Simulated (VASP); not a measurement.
**CaF2 (Fluorite): GW quasiparticle gap**

Aim: the quasiparticle gap of CaF2 (Fluorite), and what it costs to get it. The cell is of the fluorite type, one of the forms listed for this formula. The start is a cell from a database of measured crystal structures.

Main program and level: VASP 6.6.1; PBE; plane waves and PAW (Ca_sv_GW, F_GW), in the first sound run; inputs show where later runs differ.

## (1) The starting structure

It takes space group Fm-3m (No. 225, cubic). Conventional cell: a = 5.462 Å, b = 5.462 Å, c = 5.462 Å, α = 90.00°, β = 90.00°, γ = 90.00°. Nearest to Ca lie 8 F at 2.37 Å. F has 4 Ca at 2.37 Å nearest. Farther neighbours and most contacts between anions are not listed.

Coordinates:

```cif
data_structure
_symmetry_space_group_name_H-M 'P 1'
_symmetry_Int_Tables_number 1
_cell_length_a 3.8622
_cell_length_b 3.8622
_cell_length_c 3.8622
_cell_angle_alpha 60.000
_cell_angle_beta 60.000
_cell_angle_gamma 60.000
_cell_volume 40.74
loop_
_atom_site_label
_atom_site_type_symbol
_atom_site_fract_x
_atom_site_fract_y
_atom_site_fract_z
_atom_site_occupancy
Ca1 Ca 0.00000 0.00000 0.00000 1
F2 F 0.75000 0.75000 0.75000 1
F3 F 0.25000 0.25000 0.25000 1
```

## (2) Ground state

The orbitals come from a self-consistent PBE run with a tight EDIFF and a narrow smearing. KPOINTS_OPT adds the bands along a path, which shows whether the mesh holds the band edges.

The input, INCAR:

```
SYSTEM = CaF2
PREC = Accurate
ENCUT = 520
EDIFF = 1E-08
NELM = 100
ISMEAR = 0
SIGMA = 0.01
LREAL = .FALSE.
ALGO = Normal
GGA = PE
NBANDS = 18
LORBIT = 11
LWAVE = .TRUE.
LCHARG = .FALSE.
KPAR = 8
```

The input, POSCAR:

```
CaF2
1.0
    0.0000000000      2.7310000000      2.7310000000
    2.7310000000      0.0000000000      2.7310000000
    2.7310000000      2.7310000000      0.0000000000
Ca F
1 2
Direct
    0.0000000000      0.0000000000      0.0000000000
    0.7500000000      0.7500000000      0.7500000000
    0.2500000000      0.2500000000      0.2500000000
```

The input, KPOINTS:

```
Automatic mesh
0
Gamma
4 4 4
0 0 0
```

The input, KPOINTS_OPT:

```
Line mode
12
Line-mode
Reciprocal
  0.00000000   0.00000000   0.00000000 GAMMA
  0.50000000   0.00000000   0.50000000 X

  0.50000000   0.00000000   0.50000000 X
  0.50000000   0.25000000   0.75000000 W

  0.50000000   0.25000000   0.75000000 W
  0.37500000   0.37500000   0.75000000 K

  0.37500000   0.37500000   0.75000000 K
  0.00000000   0.00000000   0.00000000 GAMMA

  0.00000000   0.00000000   0.00000000 GAMMA
  0.50000000   0.50000000   0.50000000 L

  0.50000000   0.50000000   0.50000000 L
  0.62500000   0.25000000   0.62500000 U

  0.62500000   0.25000000   0.62500000 U
  0.50000000   0.25000000   0.75000000 W

  0.50000000   0.25000000   0.75000000 W
  0.50000000   0.50000000   0.50000000 L

  0.50000000   0.50000000   0.50000000 L
  0.37500000   0.37500000   0.75000000 K

  0.62500000   0.25000000   0.62500000 U
  0.50000000   0.00000000   0.50000000 X
```

Potentials, in the order of the species: Ca_sv_GW and F_GW (PBE family, release 64).

Run with:

```bash
mpirun -np 8 vasp_std
```

The log of the run:

```text
[banner, memory and clock lines left out]
running    8 mpi-ranks, on    1 nodes
 distrk:  each k-point on    1 cores,    8 groups
 distr:  one band on    1 cores,    1 groups

 POSCAR found type information on POSCAR CaF
 POSCAR found :  2 types and       3 ions
|                                                                             |
|           W    W    AA    RRRRR   N    N  II  N    N   GGGG   !!!           |
|           W    W   A  A   R    R  NN   N  II  NN   N  G    G  !!!           |
|           W    W  A    A  R    R  N N  N  II  N N  N  G       !!!           |
|           W WW W  AAAAAA  RRRRR   N  N N  II  N  N N  G  GGG   !            |
|           WW  WW  A    A  R   R   N   NN  II  N   NN  G    G                |
|           W    W  A    A  R    R  N    N  II  N    N   GGGG   !!!           |
|                                                                             |
|     For optimal performance we recommend to set                             |
|       NCORE = 2 up to number-of-cores-per-socket                            |
|     NCORE specifies how many cores store one orbital (NPAR=cpu/NCORE).      |
|     This setting can greatly improve the performance of VASP for DFT.       |
|     The default, NCORE=1 might be grossly inefficient on modern             |
|     multi-core architectures or massively parallel machines. Do your        |
|     Unfortunately you need to use the default for GW and RPA                |
|     calculations (for HF NCORE is supported but not extensively tested      |
|     yet).                                                                   |
|                                                                             |

 LDA part: xc-table for (Slater+PW92), standard interpolation
 POSCAR, INCAR and KPOINTS ok, starting setup
 FFT: planning ... GRIDC
 FFT: planning ... GRID_SOFT
 FFT: planning ... GRID
 WAVECAR not read
 entering main loop
       N       E                     dE             d eps       ncg     rms          rms(c)
DAV:   1     0.327876075108E+03    0.32788E+03   -0.12336E+04   288   0.135E+03
DAV:   2     0.458605936773E+01   -0.32329E+03   -0.31167E+03   384   0.506E+02
DAV:   3    -0.247821981821E+02   -0.29368E+02   -0.28987E+02   424   0.167E+02
DAV:   4    -0.255463145876E+02   -0.76412E+00   -0.76232E+00   472   0.283E+01
DAV:   5    -0.255573964376E+02   -0.11082E-01   -0.11078E-01   438   0.264E+00    0.108E+01
DAV:   6    -0.225041174265E+02    0.30533E+01   -0.10595E+01   470   0.269E+01    0.914E+00
DAV:   7    -0.223567298682E+02    0.14739E+00   -0.26858E-01   464   0.503E+00    0.457E+00
DAV:   8    -0.223004761731E+02    0.56254E-01   -0.11767E-01   492   0.397E+00    0.137E+00
DAV:   9    -0.223023359885E+02   -0.18598E-02   -0.90647E-03   456   0.981E-01    0.317E-01
DAV:  10    -0.223029170946E+02   -0.58111E-03   -0.29305E-03   360   0.723E-01    0.429E-02
DAV:  11    -0.223030594286E+02   -0.14233E-03   -0.16547E-04   372   0.150E-01    0.303E-02
DAV:  12    -0.223030634887E+02   -0.40601E-05   -0.20904E-05   350   0.424E-02    0.511E-03
DAV:  13    -0.223030652833E+02   -0.17947E-05   -0.39715E-06   450   0.182E-02    0.280E-03
DAV:  14    -0.223030652926E+02   -0.93082E-08   -0.59344E-07   324   0.708E-03    0.156E-03
DAV:  15    -0.223030653185E+02   -0.25905E-07   -0.40124E-08   368   0.213E-03    0.318E-04
DAV:  16    -0.223030653171E+02    0.14256E-08   -0.34121E-09   270   0.765E-04
   1 F= -.22303065E+02 E0= -.22303065E+02  d E =-.111428-124
 Start KPOINTS_OPT (optional k-point list driver)
k-point batch [1-8\120]
       N       E                     dE             ncg
DAV:   1     0.775014198431E+03   -0.12892E+04      288
DAV:   2    -0.163324206383E+04   -0.24083E+04      360
DAV:   3    -0.193142056928E+04   -0.29818E+03      464
DAV:   4    -0.193976982494E+04   -0.83493E+01      440
DAV:   5    -0.193980092953E+04   -0.31105E-01      382
DAV:   6    -0.193980153086E+04   -0.60133E-03      448
DAV:   7    -0.193980153645E+04   -0.55816E-05      352
DAV:   8    -0.193980153652E+04   -0.77490E-07      416
DAV:   9    -0.193980153652E+04   -0.11598E-08      292
[...]
k-point batch [113-120\120]
       N       E                     dE             ncg
DAV:   1     0.704905149264E+03   -0.69816E+04      288
DAV:   2    -0.159945844855E+04   -0.23044E+04      356
DAV:   3    -0.192641751097E+04   -0.32696E+03      434
DAV:   4    -0.193561525769E+04   -0.91977E+01      432
DAV:   5    -0.193567547398E+04   -0.60216E-01      448
DAV:   6    -0.193567656686E+04   -0.10929E-02      424
DAV:   7    -0.193567657792E+04   -0.11061E-04      456
DAV:   8    -0.193567657814E+04   -0.21594E-06      384
DAV:   9    -0.193567657814E+04   -0.20420E-08      376
 writing wavefunctions
```

It took 7 s on 8 MPI ranks of Intel Xeon 6975P-C (Granite Rapids), shared host; peak memory 1.4 GiB.

Lines that name or quote the potential files are left out of all logs, and their timing lines are given in words.

OUTCAR, selected parts (step 2):

```text
ion  position               nearest neighbor table
   1  0.000  0.000  0.000-   2 2.37   2 2.37   2 2.37   2 2.37   3 2.37   3 2.37   3 2.37   3 2.37

  LATTYP: Found a face centered cubic cell.
 ALAT       =     5.4620000000

 Subroutine GETGRP returns: Found 48 space group operations
 (whereof 48 operations were pure point group operations)

The static configuration has the point symmetry O_h .

 Found      8 irreducible k-points:

   k-points           NKPTS =      8   k-points in BZ     NKDIM =      8   number of bands    NBANDS=     18

   dimension x,y,z NGX =    30 NGY =   30 NGZ =   30
   dimension x,y,z NGXF=    60 NGYF=   60 NGZF=   60

   ENCUT  =  520.0 eV  38.22 Ry    6.18 a.u.   7.18  7.18  7.18*2*pi/ulx,y,z

   NELECT =      24.0000    total number of electrons

 k-points in reciprocal lattice and weights: Automatic mesh
   0.00000000  0.00000000  0.00000000       0.016
   0.25000000  0.00000000  0.00000000       0.125
   0.50000000  0.00000000  0.00000000       0.062
   0.25000000  0.25000000  0.00000000       0.094
   0.50000000  0.25000000  0.00000000       0.375
  -0.25000000  0.25000000  0.00000000       0.188
   0.50000000  0.50000000  0.00000000       0.047
  -0.25000000  0.50000000  0.25000000       0.094

 average (electrostatic) potential at core
       1 -94.3764       2-110.5075       3-110.5075

 E-fermi :   1.1579

 k-point     1 :       0.0000    0.0000    0.0000
  band No.  band energies     occupation
    ...
      8      -1.1117      2.00000
      9      -1.1117      2.00000
     10       0.7390      2.00000
     11       0.7390      2.00000
     12       0.7390      2.00000
     13       8.2874      0.00000
     14      10.1642      0.00000
     15      10.1642      0.00000
     16      12.2203      0.00000
     17      12.2203      0.00000
    ...

 k-point     2 :       0.2500    0.0000    0.0000
  band No.  band energies     occupation
    ...
      8      -0.8579      2.00000
      9      -0.6868      2.00000
     10       0.1797      2.00000
     11       0.4831      2.00000
     12       0.4831      2.00000
     13       9.5872      0.00000
     14      10.2742      0.00000
     15      10.2742      0.00000
     16      11.8354      0.00000
     17      12.0845      0.00000
    ...

 k-point     3 :       0.5000    0.0000    0.0000
  band No.  band energies     occupation
    ...
      8      -0.5148      2.00000
      9      -0.2939      2.00000
     10      -0.2481      2.00000
     11       0.1537      2.00000
     12       0.1537      2.00000
     13      10.3796      0.00000
     14      10.3796      0.00000
     15      10.7431      0.00000
     16      11.7249      0.00000
     17      11.9493      0.00000
    ...

  Total       -0.3095718     -0.3095718     -0.3095718      0.0000000     -0.0000000      0.0000000
  in kB      -12.1752206    -12.1752206    -12.1752206      0.0000000     -0.0000000      0.0000000
  external PRESSURE =     -12.1752206 kB  Pullay stress =       0.0000000 kB

  energy-cutoff  :      520.00
  volume of cell :       40.74
      direct lattice vectors                 reciprocal lattice vectors
     0.000000000  2.731000000  2.731000000    -0.183083120  0.183083120  0.183083120
     2.731000000  0.000000000  2.731000000     0.183083120 -0.183083120  0.183083120
     2.731000000  2.731000000  0.000000000     0.183083120  0.183083120 -0.183083120

 POSITION                                       TOTAL-FORCE (eV/Angst)
 -----------------------------------------------------------------------------------
      0.00000      0.00000      0.00000        -0.000000     -0.000000     -0.000000
      4.09650      4.09650      4.09650        -0.000000     -0.000000     -0.000000
      1.36550      1.36550      1.36550         0.000000      0.000000      0.000000
 -----------------------------------------------------------------------------------
    total drift:                                0.000000     -0.000000      0.000000

  FREE ENERGIE OF THE ION-ELECTRON SYSTEM (eV)
  ---------------------------------------------------
  free  energy   TOTEN  =       -22.3030653171 eV

  energy  without entropy=      -22.3030653171  energy(sigma->0) =      -22.30306532

 total charge
# of ion       s       p       d       tot
------------------------------------------
    1        2.128   5.933   0.238   8.299
    2        1.685   4.179   0.000   5.864
    3        1.685   4.179   0.000   5.864
--------------------------------------------------
tot          5.498  14.290   0.238  20.027

[... 3 further parts left out ...]
```

Numbers from this step:

```yaml
free_energy_toten: -22.30 eV
fermi_energy: 1.158 eV
pressure: -1.218 GPa
least_gap_on_mesh_and_path: 7.297 eV
least_direct_gap_on_mesh_and_path: 7.548 eV
```

The highest empty bands on the path are converged less tightly, to about 0.1 eV. Electronic bands along the path, in eV, zero at the valence-band top; v1 is the highest filled band, c1 the lowest empty one:

```csv
point,v4,v3,v2,v1,c1,c2,c3,c4
Γ,-2.10,-0.25,-0.25,-0.25,7.30,9.17,9.17,11.23
0.55 of the way,-1.78,-0.99,-0.26,-0.26,8.58,9.66,9.77,10.38
X,-1.65,-0.36,-0.36,0.00,8.13,9.52,10.09,10.87
0.45 of the way,-1.51,-0.53,-0.33,-0.03,8.25,9.60,9.96,10.52
W,-1.04,-1.04,-0.27,-0.09,8.45,9.75,9.94,9.94
0.45 of the way,-1.28,-0.82,-0.32,-0.10,8.42,9.77,9.79,10.17
K,-1.51,-0.64,-0.44,-0.10,8.38,9.71,9.82,10.34
0.45 of the way,-1.28,-1.23,-0.88,-0.22,8.83,9.30,9.69,10.48
Γ,-2.10,-0.25,-0.25,-0.25,7.30,9.17,9.17,11.23
0.45 of the way,-1.74,-0.74,-0.47,-0.47,8.42,9.27,9.27,10.88
L,-1.28,-1.24,-0.84,-0.84,9.39,9.39,9.75,10.73
0.45 of the way,-1.46,-0.82,-0.76,-0.48,8.87,9.51,9.82,10.44
U,-1.51,-0.64,-0.44,-0.10,8.38,9.71,9.82,10.34
0.45 of the way,-1.33,-0.78,-0.34,-0.10,8.41,9.76,9.79,10.21
W,-1.04,-1.04,-0.27,-0.09,8.45,9.75,9.94,9.94
0.45 of the way,-1.24,-0.98,-0.43,-0.40,8.68,9.59,9.87,10.26
L,-1.28,-1.24,-0.84,-0.84,9.39,9.39,9.75,10.73
0.45 of the way,-1.46,-0.82,-0.76,-0.48,8.87,9.51,9.82,10.44
K,-1.51,-0.64,-0.44,-0.10,8.38,9.71,9.82,10.34
jump to U,-1.51,-0.64,-0.44,-0.10,8.38,9.71,9.82,10.34
0.45 of the way,-1.61,-0.45,-0.38,-0.03,8.22,9.58,9.99,10.62
X,-1.65,-0.36,-0.36,0.00,8.13,9.52,10.09,10.87
```

Of the projections kept (Ca, F), the largest for each band there; the rest of the weight can lie on other orbitals:

```csv
point,v4,v3,v2,v1,c1,c2,c3,c4
Γ,F 0.91,F 0.99,F 0.99,F 0.99,Ca 0.77,Ca 1.00,Ca 1.00,Ca 0.85
X,F 0.95,F 0.96,F 0.96,F 1.00,Ca 0.82,Ca 0.95,Ca 1.00,Ca 0.95
W,F 0.96,F 0.96,F 0.96,F 1.00,Ca 0.81,Ca 0.97,Ca 0.95,Ca 0.95
K,F 0.96,F 0.95,F 0.97,F 0.99,Ca 0.83,Ca 0.94,Ca 0.97,Ca 0.95
Γ,F 0.91,F 0.99,F 0.99,F 0.99,Ca 0.77,Ca 1.00,Ca 1.00,Ca 0.85
L,F 0.91,F 0.97,F 0.98,F 0.98,Ca 0.96,Ca 0.96,Ca 0.92,F 0.84
```

The electronic bands as a text plot (rows in eV, shown from -2.7 to 9.9 only):

```
    9.7 |   +++++++++++++++++++         +++++++++++++++++++++++++
    9.1 |++++               ++++++++++++++++          +++++
    8.6 |    ++      ++++++++++       +     ++++++++++     +++
    8.1 |  ++  ++++++          +     +                        +++
    7.6 |++                     ++ ++
    7.0 |                         +
    6.5 |
    6.0 |
    5.5 |
    4.9 |
    4.4 |
    3.9 |
    3.4 |
    2.8 |
    2.3 |
    1.8 |
    1.2 |
    0.7 |
    0.2 |        ****                                         ***
   -0.3 |******************************     ***********   *******
   -0.9 |  ****     ************     *************************
   -1.4 |   *     **** ********       ************  *************
   -1.9 |*******************************   *************  *******
   -2.4 |      ************                   ******        *****
         Γ       X    W  K        Γ      L     U  W     L   K|U X
```

The cell has a gap of 7.30 eV on mesh and path.

## (3) Empty bands, functional PBE

ALGO = Exact makes the empty bands from the converged ground state in one step. LOPTICS writes the k-derivatives of the orbitals (WAVEDER), which give the long-wavelength limit of the screening.

The input, INCAR:

```
SYSTEM = CaF2
PREC = Accurate
ENCUT = 520
ISMEAR = 0
SIGMA = 0.01
LREAL = .FALSE.
GGA = PE
NBANDS = 264
ALGO = Exact
NELM = 1
LWAVE = .TRUE.
LCHARG = .FALSE.
LOPTICS = .TRUE.
NEDOS = 1000
CSHIFT = 0.1
```

POSCAR is that of step 2.

KPOINTS is that of step 2.

Run with:

```bash
mpirun -np 8 vasp_std
```

The log of the run:

```text
[banner, memory and clock lines left out]
running    8 mpi-ranks, on    1 nodes
 distrk:  each k-point on    8 cores,    1 groups
 distr:  one band on    1 cores,    8 groups

 POSCAR found type information on POSCAR CaF
 POSCAR found :  2 types and       3 ions
 [... a notice as in an earlier step ...]

 LDA part: xc-table for (Slater+PW92), standard interpolation
 found WAVECAR, reading the header
  number of bands has changed, file:    18 present:   264
  trying to continue reading WAVECAR, but it might fail
 POSCAR, INCAR and KPOINTS ok, starting setup
 FFT: planning ... GRIDC
 FFT: planning ... GRID_SOFT
 FFT: planning ... GRID
 reading WAVECAR
 random initialization beyond band           18
 the WAVECAR file was read successfully
 initial charge from wavefunction
 entering main loop
       N       E                     dE             d eps       ncg     rms          rms(c)
DIA:   1    -0.223030653163E+02   -0.22303E+02    0.00000E+00     0   0.000E+00
   1 F= -.22303065E+02 E0= -.22303065E+02  d E =0.000000E+00
 writing wavefunctions
 optical routines
 imaginary and real dielectric function
 recalculating local potential from charge density
 direction            1
 direction            2
 direction            3
```

Run time: 4.2 s. Hardware: 8 MPI ranks; peak memory 1.2 GiB.

From OUTCAR (step 3):

```text
The static configuration has the point symmetry O_h .

 Found      8 irreducible k-points:

   k-points           NKPTS =      8   k-points in BZ     NKDIM =      8   number of bands    NBANDS=    264

   NELECT =      24.0000    total number of electrons

 E-fermi :   1.2102

 k-point     2 :       0.2500    0.0000    0.0000
  band No.  band energies     occupation
    ...
      8      -0.8580      2.00000
      9      -0.6868      2.00000
     10       0.1797      2.00000
     11       0.4831      2.00000
     12       0.4831      2.00000
     13       9.5872      0.00000
     14      10.2742      0.00000
     15      10.2742      0.00000
     16      11.8355      0.00000
     17      12.0845      0.00000
    ...

 k-point     4 :       0.2500    0.2500    0.0000
  band No.  band energies     occupation
    ...
      8      -0.9302      2.00000
      9      -0.6203      2.00000
     10      -0.1492      2.00000
     11       0.7379      2.00000
     12       0.7379      2.00000
     13       9.6063      0.00000
     14      10.4733      0.00000
     15      10.5882      0.00000
     16      11.4883      0.00000
     17      12.0158      0.00000
    ...

  Total       -0.3092597     -0.3092597     -0.3092597     -0.0000000      0.0000000     -0.0000000
  in kB      -12.1629456    -12.1629456    -12.1629456     -0.0000000      0.0000000     -0.0000000
  external PRESSURE =     -12.1629456 kB  Pullay stress =       0.0000000 kB

 POSITION                                       TOTAL-FORCE (eV/Angst)
 -----------------------------------------------------------------------------------
      0.00000      0.00000      0.00000        -0.000000      0.000000     -0.000000
      4.09650      4.09650      4.09650         0.000000     -0.000000      0.000000
      1.36550      1.36550      1.36550         0.000000     -0.000000      0.000000
 -----------------------------------------------------------------------------------
    total drift:                                0.000000     -0.000000      0.000000

  FREE ENERGIE OF THE ION-ELECTRON SYSTEM (eV)
  ---------------------------------------------------
  free  energy   TOTEN  =       -22.3030653163 eV

  energy  without entropy=      -22.3030653163  energy(sigma->0) =      -22.30306532

 plasma frequency squared (from intraband transitions) (eV^2)
  --------------------------------------------------------------------------------------
       0.000       0.000       0.000
       0.000       0.000       0.000
       0.000       0.000       0.000

[... 9 parts as in an earlier step ...]

[... 3 further parts left out ...]
```

The gap is read on the k-mesh alone, so it is an upper bound where the band edges lie off the mesh.

A gap read on the k-mesh alone can miss the band edges.

Numbers from this step:

```yaml
gap_on_the_k_mesh: 7.297 eV
least_direct_gap_on_the_k_mesh: 7.548 eV
```

WAVECAR now holds 264 bands for 24 electrons. Its independent-particle dielectric tensor has xx, yy, zz = 2.4, 2.4, 2.4 on this mesh, which isn't tested for convergence in mesh or bands and lacks local fields.

[end of part 1 of 5]

[Lines on the potential files, build, host, timing and source positions are cut from VASP's logs without a mark.]

[Logs are printed without paths, hosts, clocks, repeated set-up lines and the standing remarks that a program may print on its own settings, such as how far it seeks lower states.]

[Hosts, paths, dates, database ids (printed as entryN), source tags and the programs' standing remarks are cut or masked in the printed files.]

[Pressures printed for these runs are not shown converged in the cutoff: they can be off by several GPa and have the wrong sign.]

[In band tables of VASP the shares of atoms and orbitals are scaled to a sum of 1 inside the atoms' spheres.]
